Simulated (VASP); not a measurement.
# MnSi (Brownleeite): structure and properties in VASP

Aim: relax MnSi (Brownleeite) with PBEsol + U, compute its properties on that cell and hold them against experiment. The steps: full relaxation (PBEsol + U), second relaxation, density, ELF and potential (PBEsol + U), band structure (PBEsol + U), density of states (PBEsol + U), vibrations at Γ (PBEsol + U), volume scan with PBEsol + U, fit for PBEsol + U and independent-particle dielectric function (PBEsol + U). The start is a cell from a database of measured crystal structures.

Calculated with VASP 6.6.1; PBEsol, DFT+U (Mn d 4 eV), spin-polarised from a ferromagnetic start; plane waves and PAW (Mn_pv, Si).

Experimental background.

For MnSi (pure MnSi, comparison value), “Physical properties of (Mn 0.85 Fe 0.15) Si along the critical trajectory” (2019, arxiv:1905.09534) quotes earlier work: lattice constant a (cubic lattice parameter of pure MnSi) 4.5598 Å [Comparison value for pure MnSi quoted without source or measurement temperature].

For MnSi, cubic B20 (cleaved single crystal, RRR about 100, 17 K), “A Raman study of the temperature and magnetic field dependence of electronic and lattice properties in MnSi” (2014, arxiv:1401.2003) gives, by Raman scattering, 532.3 nm: Raman mode (E (lower)) 196.9 ± 0.2 cm⁻¹ [measured in the helimagnetic phase below TC]; Raman mode (E (upper)) 323.4 ± 0.2 cm⁻¹ [measured in the helimagnetic phase below TC].

For MnSi, cubic B20 (bulk crystal, 0 K), “Understanding the muSR spectra of MnSi without magnetic polarons” (2014, arxiv:1405.0140) quotes earlier work: moment of Mn (static ordered moment per Mn, T to 0 K) about 0.4 μB [Rounded literature value for the low-temperature limit].

Most raw output is cut from this account.

## (1) The structure

Before any relaxation, the start is as follows. It takes space group P2_13 (No. 198, cubic). Conventional cell: a = 4.556 Å, b = 4.556 Å, c = 4.556 Å, α = 90.00°, β = 90.00°, γ = 90.00°. Mn has 7 Si at 2.30 to 2.53 Å nearest. Nearest to Si lie 7 Mn at 2.30 to 2.53 Å. Farther neighbours are not listed.

As a file:

```xyz
8
Lattice="4.5564 0.0000 0.0000 0.0000 4.5564 0.0000 0.0000 0.0000 4.5564" Properties=species:S:1:pos:R:3 pbc="T T T"
Mn    0.6292    0.6292    0.6292
Mn    1.6490    3.9272    2.9075
Mn    2.9075    1.6490    3.9272
Mn    3.9272    2.9075    1.6490
Si    3.8557    3.8557    3.8557
Si    2.9790    0.7008    1.5774
Si    1.5774    2.9790    0.7008
Si    0.7008    1.5774    2.9790
```

## (2) Full relaxation (PBEsol + U)

Properties are meant for the cell that this level of theory prefers, so cell and atoms are relaxed first (ISIF = 3) until forces and stress are small; EDIFFG sets the threshold. PBEsol restores the gradient expansion of exchange and is tuned for the cells of solids. A Hubbard U penalises fractional filling of the localised shell, which semilocal functionals favour.

Input file INCAR:

```
SYSTEM = MnSi
PREC = Accurate
ENCUT = 400
EDIFF = 1E-06
NELM = 100
ISMEAR = 0
SIGMA = 0.05
LREAL = .FALSE.
ALGO = Normal
GGA = PS
NBANDS = 56
ISPIN = 2
MAGMOM = 4 4 4 4 0 0 0 0
LDAU = .TRUE.
LDAUTYPE = 2
LDAUL = 2 -1
LDAUU = 4 0
LDAUJ = 0 0
LDAUPRINT = 1
LASPH = .TRUE.
LMAXMIX = 4
LORBIT = 11
LWAVE = .FALSE.
LCHARG = .FALSE.
KPAR = 4
IBRION = 2
NSW = 60
ISIF = 3
EDIFFG = -0.01
```

Input file POSCAR:

```
MnSi
1.0
    4.5564300000      0.0000000000      0.0000000000
    0.0000000000      4.5564300000      0.0000000000
    0.0000000000      0.0000000000      4.5564300000
Mn Si
4 4
Direct
    0.1381000000      0.1381000000      0.1381000000
    0.3619000000      0.8619000000      0.6381000000
    0.6381000000      0.3619000000      0.8619000000
    0.8619000000      0.6381000000      0.3619000000
    0.8462000000      0.8462000000      0.8462000000
    0.6538000000      0.1538000000      0.3462000000
    0.3462000000      0.6538000000      0.1538000000
    0.1538000000      0.3462000000      0.6538000000
```

Input file KPOINTS:

```
Automatic mesh
0
Gamma
6 6 6
0 0 0
```

PAW data sets: Mn_pv and Si (PBE family, release 64).

Run with:

```
$ mpirun -np 4 vasp_std
```

It took 9.4 min on 4 MPI ranks of AMD EPYC 7R13 (Zen 3), shared host; peak memory 0.98 GiB.

The magnetic state follows from one typed start and may not be the lowest. A U on the itinerant d states of such a compound is hard to justify; it moves the bands at the Fermi level and favours large moments. The PAW data sets were made with PBE, which is usual practice but a small mismatch for other functionals. After so large a change of volume the plane waves of the start cell no longer fit, so the final stress carries a basis-set error. The run keeps the 12 symmetry operations of its start, so it cannot find a distortion of lower symmetry.

Relaxation path:

| step | energy less that of the first step (eV) | largest force (eV/Å) | pressure (GPa) | volume (Å³) |
| --- | --- | --- | --- | --- |
| 1 | 0.0000 | 0.5374 | 12.92 | 94.60 |
| 2 | -0.5419 | 0.1689 | 1.63 | 108.26 |
| 3 | -0.5723 | 0.1610 | 1.68 | 110.88 |
| 4 | -0.5911 | 0.0960 | -1.34 | 116.25 |
| 5 | -0.5968 | 0.1378 | 0.36 | 114.01 |
| 6 | -0.5979 | 0.1235 | -0.15 | 114.64 |
| 7 | -0.6007 | 0.0766 | -0.03 | 114.48 |
| 8 | -0.6021 | 0.0291 | 0.08 | 114.32 |
| 9 | -0.6008 | 0.0673 | 0.27 | 114.01 |
| 10 | -0.6023 | 0.0078 | 0.13 | 114.25 |
| 11 | -0.6023 | 0.0050 | -0.10 | 114.50 |

| conventional cell, symmetrised | before | after | change |
| --- | --- | --- | --- |
| a (Å) | 4.556 | 4.856 | +6.6 % |
| b (Å) | 4.556 | 4.856 | +6.6 % |
| c (Å) | 4.556 | 4.856 | +6.6 % |
| volume (Å³/atom) | 11.82 | 14.31 | +21.0 % |

The atoms that moved most (Å, as changes of fractional coordinates times the final cell):

| atom | dx | dy | dz | length |
| --- | --- | --- | --- | --- |
| Mn2 | -0.033 | -0.033 | 0.033 | 0.057 |
| Mn3 | 0.033 | -0.033 | -0.033 | 0.057 |
| Mn4 | -0.033 | 0.033 | -0.033 | 0.057 |
| Mn1 | 0.033 | 0.033 | 0.033 | 0.057 |
| Si6 | 0.005 | 0.005 | -0.005 | 0.009 |
| Si7 | -0.005 | 0.005 | 0.005 | 0.009 |
| Si8 | 0.005 | -0.005 | 0.005 | 0.009 |
| Si5 | -0.005 | -0.005 | -0.005 | 0.009 |

Final coordinates:

```xyz
8
Lattice="4.8558 0.0000 0.0000 0.0000 4.8558 0.0000 0.0000 0.0000 4.8558" Properties=species:S:1:pos:R:3 pbc="T T T"
Mn    0.7033    0.7033    0.7033
Mn    1.7246    4.1525    3.1312
Mn    3.1312    1.7246    4.1525
Mn    4.1525    3.1312    1.7246
Si    4.1037    4.1037    4.1037
Si    3.1800    0.7521    1.6758
Si    1.6758    3.1800    0.7521
Si    0.7521    1.6758    3.1800
```

This step gave:

```yaml
electrons: 68
bands: 56
irreducible_k_points: 24
symmetry_operations: 12
free_energy_toten: -51.0924 eV
energy_at_zero_smearing: -51.0899 eV
fermi_energy: 9.134 eV
pressure: -0.1012 GPa
moment_of_the_cell_from_the_last_line_of_the_log: 13.68 μB
metallic: yes
scf_cycles_over_all_ionic_steps: 109
```

Spin moment in the PAW sphere by atom:

| atom | spin moment in the PAW sphere (μB) |
| --- | --- |
| Mn1 | 3.75 |
| Mn2 | 3.75 |
| Mn3 | 3.75 |
| Mn4 | 3.75 |
| Si5 | -0.17 |
| Si6 | -0.17 |
| Si7 | -0.17 |
| Si8 | -0.17 |

It ends with a largest force of 0.005 eV/Å and a pressure of -0.10 GPa. The volume lies +21.0 % from that of the database's start. That is far more than a functional's usual error.

## (3) Second relaxation

A relaxation keeps the plane waves of the cell it began with, so it is repeated from the new cell, on a basis made for it.

INCAR is that of step 2.

Input file POSCAR:

```
MnSi
1.0
    4.8558210812      0.0000000000      0.0000000000
    0.0000000000      4.8558210812      0.0000000000
    0.0000000000      0.0000000000      4.8558210812
Mn Si
4 4
Direct
    0.1448369598      0.1448369598      0.1448369598
    0.3551630402      0.8551630402      0.6448369598
    0.6448369598      0.3551630402      0.8551630402
    0.8551630402      0.6448369598      0.3551630402
    0.8451170266      0.8451170266      0.8451170266
    0.6548829734      0.1548829734      0.3451170266
    0.3451170266      0.6548829734      0.1548829734
    0.1548829734      0.3451170266      0.6548829734
```

KPOINTS is that of step 2.

Run with:

```
$ mpirun -np 4 vasp_std
```

Run time: 2.3 min. Hardware: 4 MPI ranks; peak memory 1.1 GiB.

Relaxation path:

| step | energy less that of the first step (eV) | largest force (eV/Å) | pressure (GPa) | volume (Å³) |
| --- | --- | --- | --- | --- |
| 1 | 0.0000 | 0.0052 | -0.33 | 114.50 |
| 2 | -0.0004 | 0.0031 | 0.09 | 114.01 |

| conventional cell, symmetrised | before | after | change |
| --- | --- | --- | --- |
| a (Å) | 4.856 | 4.849 | -0.1 % |
| b (Å) | 4.856 | 4.849 | -0.1 % |
| c (Å) | 4.856 | 4.849 | -0.1 % |
| volume (Å³/atom) | 14.31 | 14.25 | -0.4 % |

Final coordinates:

```
Mn Si
1.0
     4.84899    0.00000    0.00000
     0.00000    4.84899    0.00000
     0.00000    0.00000    4.84899
Mn Si
4 4
Direct
  0.14483 0.14483 0.14483
  0.35517 0.85517 0.64483
  0.64483 0.35517 0.85517
  0.85517 0.64483 0.35517
  0.84509 0.84509 0.84509
  0.65491 0.15491 0.34509
  0.34509 0.65491 0.15491
  0.15491 0.34509 0.65491
```

Numbers from this step:

```yaml
free_energy_toten: -51.1826 eV
energy_at_zero_smearing: -51.1801 eV
fermi_energy: 9.172 eV
pressure: 0.09080 GPa
moment_of_the_cell_from_the_last_line_of_the_log: 13.67 μB
scf_cycles_over_all_ionic_steps: 24
```

It ends with a largest force of 0.003 eV/Å and a pressure of 0.09 GPa.

## (4) Density, ELF and potential (PBEsol + U)

A single point on the relaxed cell gives a clean self-consistent state, with density, ELF and potential written out.

Edit INCAR of step 3 so:

```diff
@@ -23,7 +23,5 @@
 LWAVE = .FALSE.
-LCHARG = .FALSE.
-KPAR = 4
-IBRION = 2
-NSW = 60
-ISIF = 3
-EDIFFG = -0.01
+LCHARG = .TRUE.
+ISIF = 2
+LELF = .TRUE.
+LVHAR = .TRUE.
```

Input file POSCAR:

```
MnSi
1.0
    4.8489903737      0.0000000000      0.0000000000
    0.0000000000      4.8489903737      0.0000000000
    0.0000000000      0.0000000000      4.8489903737
Mn Si
4 4
Direct
    0.1448307266      0.1448307266      0.1448307266
    0.3551692734      0.8551692734      0.6448307266
    0.6448307266      0.3551692734      0.8551692734
    0.8551692734      0.6448307266      0.3551692734
    0.8450871908      0.8450871908      0.8450871908
    0.6549128092      0.1549128092      0.3450871908
    0.3450871908      0.6549128092      0.1549128092
    0.1549128092      0.3450871908      0.6549128092
```

KPOINTS is that of step 3.

Run with:

```
$ mpirun -np 4 vasp_std
```

It took 1.7 min on 4 MPI ranks; peak memory 0.56 GiB.

With spin, VASP writes an ELF for each channel.

This step gave:

```yaml
scf_cycles: 17
free_energy_toten: -51.1809 eV
energy_at_zero_smearing: -51.1784 eV
pressure: 0.1133 GPa
```

Valence electrons inside each PAW sphere by angular momentum. Sphere charges, by row:

| atom | s (e) | p (e) | d (e) | tot (e) |
| --- | --- | --- | --- | --- |
| Mn1 | 0.298 | 6.291 | 5.031 | 11.62 |
| Mn2 | 0.298 | 6.291 | 5.031 | 11.62 |
| Mn3 | 0.298 | 6.291 | 5.031 | 11.62 |
| Mn4 | 0.298 | 6.291 | 5.031 | 11.62 |
| Si5 | 0.792 | 0.82 | 0 | 1.612 |
| Si6 | 0.792 | 0.82 | 0 | 1.612 |
| Si7 | 0.792 | 0.82 | 0 | 1.612 |
| Si8 | 0.792 | 0.82 | 0 | 1.612 |

Spin density in the ac plane at fractional y = 0.145, with atoms of Mn and Si within 0.2 Å of it.

Values in e/Å³, 14 rows by 14 columns, each cell a mean:
```
0.0 0.1 0.1 0.1 0.0 0.0 0.0 0.0 0.1 0.1 0.1 0.0 0.0 0.0
0.0 0.0 0.0 0.0 0.0 0.0 0.0 0.0 0.1 0.1 0.1 0.0 0.0 0.0
0.0 0.0 0.0 0.0 0.0 0.0 0.0 0.0 0.1 0.1 0.1 0.0 0.0 0.0
0.0 0.0 0.0 0.0 0.0 0.0 0.0 0.0 0.0 0.0 0.0 0.0 0.0 0.0
0.0 0.0 0.0 0.0 0.0 0.0 0.0 0.0 0.0 0.0 0.0 0.0 0.0 0.0
0.0 0.0 0.0 0.0 0.0 0.0 0.0 0.0 0.0 0.0 0.0 0.0 0.0 0.0
0.0 0.0 0.0 0.0 0.0 0.0 0.0 0.0 0.0 0.0 0.0 0.0 0.0 0.0
0.0 0.0 0.0 0.0 0.0 0.0 0.0 0.0 0.0 0.0 0.0 0.0 0.0 0.0
0.0 0.1 0.1 0.0 0.0 0.0 0.0 0.0 0.0 0.0 0.0 0.0 0.0 0.0
0.2 0.4 0.5 0.3 0.1 0.0 0.0 0.0 0.0 0.0 0.0 0.0 0.0 0.0
0.5 2.0 2.6 1.4 0.3 0.0 0.0 0.0 0.0 0.0 0.0 0.0 0.0 0.1
1.0 3.8 5.1 2.7 0.5 0.1 0.0 0.0 0.0 0.0 0.0 0.0 0.0 0.1
0.8 2.9 3.8 2.0 0.4 0.1 0.0 0.0 0.0 0.0 0.0 0.0 0.0 0.1
0.2 0.8 1.0 0.6 0.1 0.0 0.0 0.0 0.0 0.0 0.0 0.0 0.0 0.1
```
Columns run along a (4.8 Å), rows up along c (4.8 Å). Atoms in or near the plane, at fractional coordinates: Mn at (0.14, 0.14), Si at (0.65, 0.35).

Electrostatic potential energy in the ac plane at fractional y = 0.145, with atoms of Mn and Si within 0.2 Å of it. With pseudopotentials it is smooth inside the atoms' cores, unlike the true potential.

Ten even steps from '_' (-69 eV) to '@' (1 eV), each cell a mean:
```
@@%%%%@@@@@@@@@@@@@@@@@@@@@@
@@@@@@@@@@@@@@@@@@%%@@@@@@@@
@@@@@@@@@@@@@@@@@@@@@@@@@@@@
@@@@@@@@@@@@@@@@@@@@@@@@@@@@
@@%%%%%%@@@@@@@@@@@@@@@@@@@@
@@@@%%@@@@@@@@@@@@@@@@@@@@@@
@@@@@@@@@@@@@@@@####%%@@@@@@
@@@@@@@@@@@@@@##--..--##@@@@
@@@@@@@@@@@@%%==______++@@@@
%%****##@@@@%%++______++%%@@
**----==##@@@@##==::==%%@@%%
==::::--**@@@@@@%%%%%%@@@@%%
++--::--**@@@@@@@@@@@@@@@@%%
##++==**%%@@@@@@@@@@@@@@@@@@
```
Columns run along a (4.8 Å; values clipped at the 3rd and 97th percentile), rows up along c (4.8 Å). Atoms in or near the plane, at fractional coordinates: Mn at (0.14, 0.14), Si at (0.65, 0.35).

ELF of up spins in the ac plane at fractional y = 0.145, with atoms of Mn and Si within 0.2 Å of it. It is the smooth field of the valence electrons, not physical close to the nuclei.

Values, 14 rows by 14 columns, each cell a mean:
```
0.20 0.21 0.22 0.20 0.18 0.19 0.18 0.17 0.18 0.20 0.22 0.27 0.30 0.26
0.32 0.30 0.30 0.29 0.27 0.22 0.18 0.17 0.19 0.22 0.23 0.28 0.34 0.35
0.44 0.49 0.51 0.46 0.37 0.27 0.20 0.17 0.19 0.21 0.23 0.29 0.35 0.39
0.48 0.58 0.62 0.57 0.45 0.30 0.22 0.19 0.19 0.21 0.24 0.28 0.31 0.36
0.45 0.59 0.65 0.62 0.48 0.32 0.26 0.26 0.28 0.30 0.30 0.28 0.26 0.30
0.40 0.57 0.64 0.61 0.46 0.33 0.33 0.41 0.51 0.55 0.48 0.35 0.25 0.25
0.35 0.49 0.56 0.53 0.42 0.35 0.44 0.60 0.68 0.67 0.62 0.50 0.33 0.26
0.29 0.34 0.38 0.37 0.34 0.39 0.56 0.66 0.57 0.46 0.52 0.59 0.48 0.31
0.22 0.21 0.21 0.21 0.25 0.41 0.63 0.63 0.34 0.17 0.36 0.62 0.59 0.35
0.23 0.27 0.28 0.25 0.21 0.35 0.63 0.67 0.39 0.21 0.44 0.68 0.59 0.29
0.29 0.22 0.17 0.26 0.26 0.27 0.55 0.70 0.63 0.54 0.63 0.68 0.47 0.24
0.28 0.09 0.02 0.17 0.28 0.22 0.41 0.60 0.66 0.66 0.64 0.54 0.33 0.22
0.28 0.16 0.09 0.22 0.26 0.19 0.28 0.38 0.44 0.46 0.44 0.37 0.25 0.20
0.24 0.28 0.28 0.28 0.21 0.17 0.20 0.22 0.24 0.25 0.27 0.28 0.25 0.19
```
Columns run along a (4.8 Å), rows up along c (4.8 Å). Atoms in or near the plane, at fractional coordinates: Mn at (0.14, 0.14), Si at (0.65, 0.35).

In this run the pressure is 0.11 GPa, small enough to go on.

## (5) Band structure (PBEsol + U)

Levels along the symmetry lines show where the bands peak and cross; KPOINTS_OPT computes them in the converged potential.

Edit INCAR of step 4 so:

```diff
@@ -10,5 +10,5 @@
 GGA = PS
-NBANDS = 56
+NBANDS = 67
 ISPIN = 2
-MAGMOM = 4 4 4 4 0 0 0 0
+MAGMOM = 3.744 3.744 3.744 3.744 -0.168 -0.168 -0.168 -0.168
 LDAU = .TRUE.
@@ -23,5 +23,3 @@
 LWAVE = .FALSE.
-LCHARG = .TRUE.
-ISIF = 2
-LELF = .TRUE.
-LVHAR = .TRUE.
+LCHARG = .FALSE.
+KPAR = 4
```

POSCAR is that of step 4.

KPOINTS is that of step 4.

Input file KPOINTS_OPT:

```
Line mode
12
Line-mode
Reciprocal
  0.00000000   0.00000000   0.00000000 GAMMA
  0.00000000   0.50000000   0.00000000 X

  0.00000000   0.50000000   0.00000000 X
  0.50000000   0.50000000   0.00000000 M

  0.50000000   0.50000000   0.00000000 M
  0.00000000   0.00000000   0.00000000 GAMMA

  0.00000000   0.00000000   0.00000000 GAMMA
  0.50000000   0.50000000   0.50000000 R

  0.50000000   0.50000000   0.50000000 R
  0.00000000   0.50000000   0.00000000 X

  0.50000000   0.50000000   0.00000000 M
  0.50000000   0.50000000   0.50000000 R
```

Run with:

```
$ mpirun -np 4 vasp_std
```

Run time: 4 min. Hardware: 4 MPI ranks; peak memory 1.6 GiB; 16 min of CPU time.

This step gave:

| Quantity | Value |
| --- | --- |
| SCF cycles | 18 |
| bands | 67 |
| pressure | 0.1006 GPa |

Spin up. Electronic bands along the path, in eV, zero at the Fermi level; # counts the bands kept:

| point | #26 | #27 | #28 | #29 | #30 | #31 | #32 | #33 |
| --- | --- | --- | --- | --- | --- | --- | --- | --- |
| Γ | -2.48 | -2.48 | 0.41 | 0.41 | 0.41 | 1.21 | 1.21 | 1.80 |
| 0.45 of the way | -2.49 | -0.98 | -0.69 | -0.38 | -0.02 | 0.34 | 1.74 | 2.21 |
| X | -2.63 | -1.10 | -1.10 | -0.88 | -0.88 | 2.19 | 2.19 | 2.65 |
| 0.45 of the way | -2.56 | -1.16 | -1.16 | 0.25 | 0.25 | 0.97 | 0.97 | 1.80 |
| M | -1.70 | -1.69 | -1.69 | -0.31 | -0.31 | 0.55 | 0.55 | 3.60 |
| 0.45 of the way | -2.47 | -1.17 | -0.61 | -0.25 | 0.37 | 0.54 | 1.23 | 1.84 |
| Γ | -2.48 | -2.48 | 0.41 | 0.41 | 0.41 | 1.21 | 1.21 | 1.80 |
| 0.45 of the way | -2.33 | -1.87 | -0.74 | -0.30 | 0.86 | 0.87 | 1.65 | 1.90 |
| R | -2.84 | -2.84 | -2.84 | 3.27 | 3.27 | 3.27 | 3.27 | 3.98 |
| 0.55 of the way | -2.93 | -1.23 | -1.23 | 0.18 | 0.18 | 1.58 | 1.58 | 3.07 |
| X | -2.63 | -1.10 | -1.10 | -0.88 | -0.88 | 2.19 | 2.19 | 2.65 |
| jump to M | -1.70 | -1.69 | -1.69 | -0.31 | -0.31 | 0.55 | 0.55 | 3.60 |
| 0.55 of the way | -2.72 | -2.38 | -2.38 | 1.39 | 1.39 | 2.52 | 2.52 | 3.97 |
| R | -2.84 | -2.84 | -2.84 | 3.27 | 3.27 | 3.27 | 3.27 | 3.98 |

Of the projections kept (Mn, Si), the largest for each band there; the rest of the weight can lie on other orbitals:

| point | #26 | #27 | #28 | #29 | #30 | #31 | #32 | #33 |
| --- | --- | --- | --- | --- | --- | --- | --- | --- |
| Γ | Mn 0.90 | Mn 0.90 | Si 0.55 | Si 0.55 | Si 0.55 | Mn 0.58 | Mn 0.58 | Mn 0.63 |
| X | Mn 0.82 | Mn 0.81 | Mn 0.81 | Mn 0.76 | Mn 0.76 | Si 0.54 | Si 0.54 | Mn 0.50 |
| M | Mn 0.70 | Mn 0.72 | Mn 0.72 | Mn 0.68 | Mn 0.68 | Mn 0.70 | Mn 0.70 | Si 0.57 |
| Γ | Mn 0.90 | Mn 0.90 | Si 0.55 | Si 0.55 | Si 0.55 | Mn 0.58 | Mn 0.58 | Mn 0.63 |
| R | Mn 0.94 | Mn 0.94 | Mn 0.94 | Si 0.80 | Si 0.80 | Si 0.80 | Si 0.80 | Si 0.69 |
| X | Mn 0.82 | Mn 0.81 | Mn 0.81 | Mn 0.76 | Mn 0.76 | Si 0.54 | Si 0.54 | Mn 0.50 |

Spin down. The electronic bands at the labelled points (eV, zero at the Fermi level; # counts the bands kept):

| point | #13 | #14 | #15 | #16 | #17 | #18 | #19 | #20 |
| --- | --- | --- | --- | --- | --- | --- | --- | --- |
| Γ | -0.89 | -0.80 | -0.80 | -0.80 | 0.02 | 0.02 | 0.02 | 2.27 |
| 0.45 of the way | -0.99 | -0.49 | -0.40 | -0.36 | 0.06 | 0.14 | 0.25 | 1.93 |
| X | -0.51 | -0.51 | -0.27 | -0.27 | 0.20 | 0.20 | 1.38 | 1.38 |
| 0.45 of the way | -1.05 | -1.05 | 0.07 | 0.07 | 0.61 | 0.61 | 1.47 | 1.47 |
| M | -0.55 | -0.55 | 0.38 | 0.38 | 1.15 | 1.15 | 1.41 | 1.41 |
| 0.45 of the way | -1.01 | -0.67 | -0.24 | 0.02 | 0.39 | 0.51 | 0.97 | 1.71 |
| Γ | -0.89 | -0.80 | -0.80 | -0.80 | 0.02 | 0.02 | 0.02 | 2.27 |
| 0.45 of the way | -0.96 | -0.81 | -0.56 | 0.02 | 0.62 | 0.64 | 0.90 | 1.73 |
| R | -0.42 | -0.42 | -0.42 | -0.42 | 1.70 | 1.70 | 1.70 | 1.70 |
| 0.55 of the way | -0.81 | -0.81 | -0.02 | -0.02 | 0.84 | 0.84 | 1.52 | 1.52 |
| X | -0.51 | -0.51 | -0.27 | -0.27 | 0.20 | 0.20 | 1.38 | 1.38 |
| jump to M | -0.55 | -0.55 | 0.38 | 0.38 | 1.15 | 1.15 | 1.41 | 1.41 |
| 0.55 of the way | -0.44 | -0.44 | 0.09 | 0.09 | 1.39 | 1.39 | 1.57 | 1.57 |
| R | -0.42 | -0.42 | -0.42 | -0.42 | 1.70 | 1.70 | 1.70 | 1.70 |

Of the projections kept (Mn, Si), the largest for each band there; the rest of the weight can lie on other orbitals:

| point | #13 | #14 | #15 | #16 | #17 | #18 | #19 | #20 |
| --- | --- | --- | --- | --- | --- | --- | --- | --- |
| Γ | Mn 0.76 | Mn 0.70 | Mn 0.70 | Mn 0.70 | Mn 0.98 | Mn 0.98 | Mn 0.98 | Mn 0.96 |
| X | Mn 0.78 | Mn 0.78 | Mn 0.84 | Mn 0.84 | Mn 0.85 | Mn 0.85 | Mn 0.95 | Mn 0.95 |
| M | Mn 0.85 | Mn 0.85 | Mn 0.83 | Mn 0.83 | Mn 0.92 | Mn 0.92 | Mn 0.98 | Mn 0.98 |
| Γ | Mn 0.76 | Mn 0.70 | Mn 0.70 | Mn 0.70 | Mn 0.98 | Mn 0.98 | Mn 0.98 | Mn 0.96 |
| R | Mn 0.77 | Mn 0.77 | Mn 0.77 | Mn 0.77 | Mn 0.93 | Mn 0.93 | Mn 0.93 | Mn 0.93 |
| X | Mn 0.78 | Mn 0.78 | Mn 0.84 | Mn 0.84 | Mn 0.85 | Mn 0.85 | Mn 0.95 | Mn 0.95 |

There is no gap at this level.

Spin up: of the bands kept, 3 cross the Fermi level on this path. Spin down: of the bands kept, 3 cross the Fermi level on this path.

(Continued in part 2 of 2.)

[Lines on the potential files, build, host, timing and source positions are cut from VASP's logs without a mark.]

[Logs are printed without paths, hosts, clocks, repeated set-up lines and the standing remarks that a program may print on its own settings, such as how far it seeks lower states.]

[Hosts, paths, dates, database ids (printed as entryN), source tags and the programs' standing remarks are cut or masked in the printed files.]

[A measured line is paired with the nearest computed mode of its activity, which favours agreement.]

[In band tables of VASP the shares of atoms and orbitals are scaled to a sum of 1 inside the atoms' spheres.]
